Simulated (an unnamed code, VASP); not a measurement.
## Cross-check of HfN between VASP and the unnamed code

Wanted: the spread between two codes on one cell, functional and k mesh. The cell is taken from a series of runs on this material, whose earlier steps may have relaxed, scaled, displaced or heated it; both programs get it as it stands.

Calculated with the unnamed code; plane waves, with VASP 6.6.1 beside it; LDA.

### Step 1. Set-up

Symmetry: R-3m, No. 166, trigonal system. The conventional cell has a = 3.191 Å, b = 3.191 Å, c = 7.671 Å, α = 90.00°, β = 90.00°, γ = 120.00°. Nearest to N lie 6 Hf at 2.24 Å. Nearest to Hf lie 6 N at 2.24 Å. Farther neighbours and most contacts between anions are not listed.

### Step 2. The unnamed code: zone-centre phonons, LDA

The unnamed code runs on its PAW soft_1 files.

Second derivatives magnify differences that forces hide, and they need a tight electronic threshold.

input.yaml

```yaml
crystal:
  lattice:
    - [-0.0280204416, 2.2283895058, 2.2283895058]
    - [2.2283895058, -0.0280204416, 2.2283895058]
    - [2.2283895058, 2.2283895058, -0.0280204416]
  atoms:
    - { symbol: "N", position: [0.5, 0.5, 0.5] }
    - { symbol: Hf, position: [0.0, 0.0, 0.0] }
kpoints:
  mp_grid: { grid: [16, 16, 16] }
hamiltonian:
  xc: lda
  pseudopotentials: { kind: paw, paw: { folder: soft_1 }, xc_functional: pbe }
scf:
  occupations: { method: methfessel_paxton, width: 0.2 }
output:
  eigenvalues: true
phonons:
  method: dfpt
```

Launch:

```
$ dft run input.yaml --threads 4 --pin off --max-ram 10240MiB --backend cpu --events-out ev --progress --plain --runs-dir out
```

Numbers of over 12 decimals in the logs are rounded to 6 here.

The log of the run:

```text
Engine: dft, x86_64-unknown-linux-gnu
Pseudopotentials: kind: paw
Pseudopotential: N, paw, valence charge 5, recommended cutoff 420 eV (normal), soft_1/N.paw
Pseudopotential: Hf, paw, valence charge 26, recommended cutoff 420 eV (normal), soft_1/Hf.paw
Functional definition: SPW92
  exchange = slater_x
  correlation = pw_c
Crystal: 2 atoms, lattice volume = 22.549 Å³
Basis set: ecut = 420 eV, 447 PW (Γ), exchange–correlation on 48×48×48 points (8 copies of the dense FFT grid, shifted against one another)
Bands: 20, of which v1, the nominal top of the filled ones, is band 16 counted from 1 (15 counted from 0)
Symmetry: 12 space group operations
k-points: 1098 of 4096 (irreducible under 2 space group operations, time reversal used)
Non-local potential: N, projectors of the file, l = 0: 2, l = 1: 2, l = 2: 1
Non-local potential: Hf, projectors of the file, l = 0: 3, l = 1: 2, l = 2: 2, l = 3: 3
PAW form: soft (Blöchl's): semilocal exchange-correlation on the pseudo side does not see the compensation charge
PAW frozen core: N, regenerated for the run's functional, and the local potential with it (the file was generated under x = pbe(κ = 0.804, μ = 0.219515), c = pbe(β = 0.066725))
PAW frozen core: Hf, regenerated for the run's functional, and the local potential with it (the file was generated under x = pbe(κ = 0.804, μ = 0.219515), c = pbe(β = 0.066725))
PAW one-centre angular grid: N, 110 points (default); XC on 64 Gauss nodes
PAW one-centre angular grid: Hf, 590 points (default); XC on 64 Gauss nodes
Initial density: superposition of atomic densities (chi_scale 0.1, normalization cell, long waves kept (reshape's long-wave potential 0.00 eV rms))
Initial wavefunctions: pseudopotential atomic-orbital guess
Functional: x = slater, c = lda
SCF iter   1: F=—  HF=-15855.328593 eV  |F-HF|=—  |Δ(HF+E_count)|=         —  Δρ=4.60e-2  dr2=2.83e-1  ethr=3.10e-3  ⟨swp⟩=4.8  Hψ=94473  notcnv=0
preconditioner: auto → Kerker (q_TF=auto, 2.877 Å⁻¹)  [metal: Δε(μ)=0.004 eV  Ē_g=19.172 eV  σ=0.200 eV  W_gap=0.02  n_scr=14 (ndim 8)  ℏωp=42.1 eV  f_vac=0.000  D(μ)=0.56/eV (n_scr^D=0)]
SCF iter   2: F=—  HF=-15855.287349 eV  |F-HF|=—  |Δ(HF+E_count)|=   4.12e-2  S|Δr|=    0.00e0  Δρ=2.76e-2  dr2=7.65e-2  ethr=9.14e-4  ⟨swp⟩=1.2  Hψ=31016  notcnv=0
SCF iter   3: F=—  HF=-15855.273125 eV  |F-HF|=—  |Δ(HF+E_count)|=   1.42e-2  S|Δr|=    0.00e0  Δρ=6.93e-3  dr2=8.89e-3  ethr=2.47e-4  ⟨swp⟩=1.0  Hψ=21676  notcnv=0
SCF iter   4: F=—  HF=-15855.271136 eV  |F-HF|=—  |Δ(HF+E_count)|=   1.99e-3  S|Δr|=    0.00e0  Δρ=1.80e-3  dr2=5.54e-4  ethr=2.87e-5  ⟨swp⟩=3.0  Hψ=46172  notcnv=0
SCF iter   5: F=—  HF=-15855.270997 eV  |F-HF|=—  |Δ(HF+E_count)|=   1.39e-4  S|Δr|=    0.00e0  Δρ=8.99e-4  dr2=1.11e-4  ethr=1.79e-6  ⟨swp⟩=3.2  Hψ=48564  notcnv=0
SCF iter   6: F=—  HF=-15855.270934 eV  |F-HF|=—  |Δ(HF+E_count)|=   6.28e-5  S|Δr|=    0.00e0  Δρ=3.99e-4  dr2=2.26e-5  ethr=3.59e-7  ⟨swp⟩=2.1  Hψ=35151  notcnv=0
SCF iter   7: F=—  HF=-15855.270913 eV  |F-HF|=—  |Δ(HF+E_count)|=   2.12e-5  S|Δr|=    0.00e0  Δρ=1.02e-4  dr2=1.53e-6  ethr=7.30e-8  ⟨swp⟩=2.3  Hψ=38397  notcnv=0
SCF iter   8: F=—  HF=-15855.270913 eV  |F-HF|=—  |Δ(HF+E_count)|=   1.89e-7  S|Δr|=    0.00e0  Δρ=1.93e-5  dr2=7.76e-8  ethr=4.93e-9  ⟨swp⟩=2.4  Hψ=37806  notcnv=0
SCF iter   9: F=—  HF=-15855.270913 eV  |F-HF|=—  |Δ(HF+E_count)|=   2.89e-7  S|Δr|=    0.00e0  Δρ=2.45e-6  dr2=1.14e-9  ethr=2.50e-10  ⟨swp⟩=2.2  Hψ=38918  notcnv=0
SCF iter  10: F=—  HF=-15855.270913 eV  |F-HF|=—  |Δ(HF+E_count)|=   1.10e-8  S|Δr|=    0.00e0  Δρ=4.22e-7  dr2=4.29e-11  ethr=3.68e-12  ⟨swp⟩=2.3  Hψ=40633  notcnv=0
SCF iter  11: F=-15855.270913 eV  HF=-15855.270913 eV  |F-HF|=1.82e-12  |Δ(HF+E_count)|=  2.91e-11  S|Δr|=    0.00e0  Δρ=7.87e-8  dr2=1.22e-12  ethr=1.00e-12  ⟨swp⟩=8.1  Hψ=123784  notcnv=0
the search or the solves at the SCF's close seem to have found levels that the self-consistency loop had missed (the run counts 1). By its estimate they hold under 1e-12 electrons; where the run keeps them, the occupations were computed again with them
SCF 1 converged in 11 iterations: F = -15855.270913 eV  dr2 = 1.22e-12
  greatest PAW one-centre occupation: 0.998 electrons in one spin orbital (limit 2), on the Hf atom at site 1 (counted from 0), in its partial waves of l = 3
DFPT response loops at Γ: preconditioner auto → Kerker (q_TF=auto, 2.877 Å⁻¹) (partly filled bands, converged f_vac=0.000); β = 1.00, the filter's whole step (`scf.mixing.beta` (0.50) is not read by the response loops under this deck's `scf.mixing.preconditioner`; to damp them name `kerker` or `kerker_dos`, under which they read `scf.mixing.beta`, and type it under 1.00, their step now; both keys bind the ground state too); Broyden in place of MSR1
SCF converged after 11 iterations
Stability not checked: this state was not tested for a lower state beside it, because cold or Methfessel-Paxton smearing, or corrected tetrahedra, fill the levels in a way that the test cannot read (fill_not_monotonic; see scf.lower_state_search)
Free energy (F): -15855.270913 eV
Harris-Foulkes:  -15855.270913 eV  (|F-HF|=1.82e-12)
Internal energy: -15855.270847 eV  (E = F + TS)
E sigma→0 (E₀):  -15855.270897 eV
Entropy (-TS):   -0.000066 eV (-0.033 meV/atom)
Fermi energy:    22.285735 eV
Step filling:    the computed levels leave a gap of 0.0000 eV = 0.0 smearing widths at the electron count; against every level under it full and every level over it empty, smearing changes F+E_penalty+E_count by -0.433 meV and its σ→0 estimate by -0.416 meV
--- Per-component energies (eV) ---
  E_band       = 134.829172
  E_kinetic    = 540.766358
  E_local      = -5896.502720  (includes V_loc(G=0)·N_el)
  E_nonlocal   = 111.266718
  E_hartree    = 2901.512653
  E_xc         = -325.157191
  E_vxc        = -332.555273  (∫ρ·V_xc dr)
  E_paw        = -7575.026570  (= ΣΔE_a)
  E_vpaw       = -91.172168  (= ΣTr[D̂ρ^β])
  E_aug_tail   = 0.001002  (compensation charges beyond the density's cutoff)
  E_ewald      = -5614.668229
  E_core_change = 2.537132  (= ΣΔE_core)
  E_smearing   = -0.000066  (= −TS)
  E_closure    = 0.000000  (closes the sum)
  Σ components = -15855.270913   (vs F -15855.270913, Δ=0.00e0)
--- Band table (eV; the first three rows and the last of 1098) ---
  k-point 0: bands = [... 12 lower, 19.3685, 19.3685, 19.4648, 21.7562, 21.7562, 22.0513, 24.2310, 24.2310]
  k-point 1: bands = [... 12 lower, 18.9528, 19.1055, 19.2045, 21.9043, 21.9114, 22.1916, 24.5500, 24.5501]
  k-point 2: bands = [... 12 lower, 18.0220, 18.5082, 18.6246, 22.1920, 22.2769, 22.5399, 25.3590, 25.3752]
  k-point 1097: bands = [... 12 lower, 13.2967, 15.8771, 15.8771, 25.6877, 26.1488, 26.1488, 26.9084, 31.4175]
--- Phonons (Γ-DFPT): 2 representative perturbations + reference, on 1098 of 4096 k-points (Σ response iterations 6) ---
  k mesh reduced under 2 symmetry operations, with k and −k counted as one. Each operation leaves every solved perturbation unchanged. A smaller set is not used because it would not reduce the number of displacements times k-points to solve
  ASR residual: 2.926e-5 → 0.000e0 eV/Å²; symmetrization residual: 1.684e-6 eV/Å²
  ASR residual per site (eV/Å²): 2.93e-5 3.15e-6
  Γ frequencies (cm⁻¹): 0.00 0.00 0.00 502.47 502.47 506.57
  non-analytic LO–TO correction: not included (Born effective charges unavailable; polar crystals: no LO–TO splitting at Γ)
```

Run time: 92 s. Hardware: 4 threads of Intel Xeon at 2.50GHz (Skylake/Cascade Lake), shared host; peak memory 1.7 GiB.

Reading the cycles: dr2 is the Hartree energy of the density residual (eV), the measure of convergence; HF is the Harris–Foulkes estimate of the energy, which meets the free energy F at convergence.

### Step 3. VASP: zone-centre phonons, LDA

The same cell, functional (in two slightly different forms), mesh and smearing now go to VASP, with its own data sets.

Lines of VASP's logs that name or quote its potential files are left out.

INCAR

```
SYSTEM = HfN
PREC = Accurate
ENCUT = 600
EDIFF = 1E-08
NELM = 120
ISMEAR = 1
SIGMA = 0.2
LREAL = .FALSE.
ALGO = Normal
GGA = CA
NBANDS = 13
LASPH = .TRUE.
LORBIT = 11
LWAVE = .FALSE.
LCHARG = .FALSE.
ISIF = 2
IBRION = 8
GGA_COMPAT = .FALSE.
KPAR = 2
```

POSCAR

```
HfN
1.0
   -0.0280204416      2.2283895058      2.2283895058
    2.2283895058     -0.0280204416      2.2283895058
    2.2283895058      2.2283895058     -0.0280204416
N Hf
1 1
Direct
    0.5000000000      0.5000000000      0.5000000000
    0.0000000000      0.0000000000      0.0000000000
```

KPOINTS

```
Automatic mesh
0
Gamma
16 16 16
0 0 0
```

The projector-augmented-wave data sets are N and Hf_pv (LDA family, release 64).

Launch:

```
$ mpirun -np 2 vasp_std
```

The log of the run:

```text
[banner, memory and clock lines left out]
running    2 mpi-ranks, on    1 nodes
 distrk:  each k-point on    1 cores,    2 groups
 distr:  one band on    1 cores,    1 groups

 POSCAR found type information on POSCAR N Hf
 POSCAR found :  2 types and       2 ions
 LDA part: xc-table for (Slater(with rela. corr.)+CA(PZ))
 , standard interpolation
 POSCAR, INCAR and KPOINTS ok, starting setup
 FFT: planning ... GRIDC
 FFT: planning ... GRID_SOFT
 FFT: planning ... GRID
 WAVECAR not read
 entering main loop
       N       E                     dE             d eps       ncg     rms          rms(c)
DAV:   1     0.408035544095E+02    0.40804E+02   -0.86725E+03 10858   0.122E+03
DAV:   2    -0.247072769402E+02   -0.65511E+02   -0.61247E+02 14070   0.252E+02
DAV:   3    -0.268355742072E+02   -0.21283E+01   -0.21120E+01 13331   0.360E+01
DAV:   4    -0.268452874894E+02   -0.97133E-02   -0.97085E-02 11940   0.283E+00
DAV:   5    -0.268453594631E+02   -0.71974E-04   -0.71972E-04 13032   0.205E-01    0.524E+01
DAV:   6    -0.240059891376E+02    0.28394E+01   -0.95581E+00 11817   0.238E+01    0.445E+01
DAV:   7    -0.238986557502E+02    0.10733E+00   -0.48869E-01 12140   0.571E+00    0.274E+01
DAV:   8    -0.238686398102E+02    0.30016E-01   -0.11342E-01 12862   0.294E+00    0.545E+00
DAV:   9    -0.238631170470E+02    0.55228E-02   -0.19957E-02 12417   0.110E+00    0.192E+00
DAV:  10    -0.238628415770E+02    0.27547E-03   -0.15310E-03 12897   0.358E-01    0.297E-01
DAV:  11    -0.238628067351E+02    0.34842E-04   -0.11430E-04 12433   0.104E-01    0.176E-02
DAV:  12    -0.238628069991E+02   -0.26404E-06   -0.70858E-06 13442   0.244E-02    0.302E-03
DAV:  13    -0.238628069718E+02    0.27304E-07   -0.85437E-08 12660   0.288E-03    0.552E-03
DAV:  14    -0.238628069700E+02    0.18392E-08   -0.11706E-08  8437   0.986E-04
   1 F= -.23862807E+02 E0= -.23862788E+02  d E =-.579759E-04
 Linear response reoptimize wavefunctions to high precision
DAV:   1    -0.238628069697E+02    0.28331E-09   -0.10008E-09  8936   0.317E-04
DAV:   2    -0.238628069697E+02    0.68212E-12   -0.13780E-10  5676   0.103E-04
 Linear response DOF=           2
 Linear response progress:
  Degree of freedom:   1/  2
       N       E                     dE             d eps       ncg     rms          rms(c)
RMM:   1    -0.229320143153E+00   -0.22932E+00    0.16580E-01 62259   0.297E+00
RMM:   2    -0.227526062385E+00    0.17941E-02   -0.38350E-03 44977   0.456E-01    0.631E-01
RMM:   3    -0.228406312601E+00   -0.88025E-03   -0.55850E-04 40420   0.146E-01    0.346E-01
RMM:   4    -0.229865135497E+00   -0.14588E-02   -0.44991E-04 40372   0.131E-01    0.471E-02
RMM:   5    -0.229826929916E+00    0.38206E-04   -0.12949E-05 48647   0.263E-02    0.182E-02
RMM:   6    -0.229795178059E+00    0.31752E-04   -0.70268E-07 48937   0.526E-03    0.122E-02
RMM:   7    -0.229786619725E+00    0.85583E-05   -0.90231E-08 49744   0.192E-03    0.558E-03
RMM:   8    -0.229787706029E+00   -0.10863E-05   -0.54474E-09 53574   0.378E-04    0.104E-03
RMM:   9    -0.229788838166E+00   -0.11321E-05   -0.17719E-09 52297   0.106E-04    0.115E-04
RMM:  10    -0.229788857060E+00   -0.18893E-07    0.45141E-09 55356   0.214E-05    0.753E-05
RMM:  11    -0.229788819236E+00    0.37824E-07   -0.38739E-09 52856   0.700E-06    0.212E-05
RMM:  12    -0.229788829081E+00   -0.98457E-08   -0.64894E-09 47242   0.297E-06    0.577E-06
 first order change of Fermi-energy   0.55925E-04
 force on displaced ion       1 direction 1 : -12.279  -0.054  -0.054
 Linear response progress:
  Degree of freedom:   2/  2
       N       E                     dE             d eps       ncg     rms          rms(c)
RMM:   1    -0.206721298247E+00   -0.20672E+00    0.34632E+00 32934   0.113E+01
RMM:   2    -0.203463486656E+00    0.32578E-02   -0.26223E-02 43570   0.118E+00    0.630E-01
RMM:   3    -0.202963127283E+00    0.50036E-03   -0.67063E-04 52846   0.131E-01    0.331E-01
RMM:   4    -0.202499249842E+00    0.46388E-03   -0.71765E-05 58187   0.537E-02    0.149E-01
RMM:   5    -0.202234652909E+00    0.26460E-03   -0.14212E-05 60867   0.241E-02    0.155E-02
RMM:   6    -0.202249045560E+00   -0.14393E-04   -0.24097E-06 57422   0.996E-03    0.111E-02
RMM:   7    -0.202249633475E+00   -0.58791E-06    0.61718E-06 62621   0.215E-03    0.890E-03
RMM:   8    -0.202249344537E+00    0.28894E-06   -0.21531E-06 63728   0.657E-04    0.191E-03
RMM:   9    -0.202249187367E+00    0.15717E-06   -0.25159E-06 65845   0.239E-04    0.357E-04
RMM:  10    -0.202249268751E+00   -0.81384E-07   -0.18496E-06 65427   0.848E-05    0.881E-05
RMM:  11    -0.202249304108E+00   -0.35357E-07   -0.85524E-07 63587   0.371E-05    0.959E-06
RMM:  12    -0.202249305928E+00   -0.18199E-08   -0.48233E-07 62037   0.188E-05    0.153E-05
RMM:  13    -0.202249308275E+00   -0.23463E-08   -0.23600E-07 47929   0.992E-06    0.108E-05
RMM:  14    -0.202249309227E+00   -0.95253E-09   -0.13202E-07 42524   0.608E-06    0.878E-06
RMM:  15    -0.202249310650E+00   -0.14228E-08   -0.71000E-08 41438   0.418E-06    0.135E-06
 first order change of Fermi-energy   0.13904E-03
 force on displaced ion       2 direction 1 : -12.282  -0.053  -0.053
 Linear response finished
```

(Continued in part 2 of 2.)

[Lines on the potential files, build, host, timing and source positions are cut from VASP's logs without a mark.]

[Logs are printed without paths, hosts, clocks, repeated set-up lines and the standing remarks that a program may print on its own settings, such as how far it seeks lower states.]

[Hosts, paths, dates, database ids (printed as entryN), source tags and the programs' standing remarks are cut or masked in the printed files.]

[VASP runs that did not converge can be left out without a line of their own.]
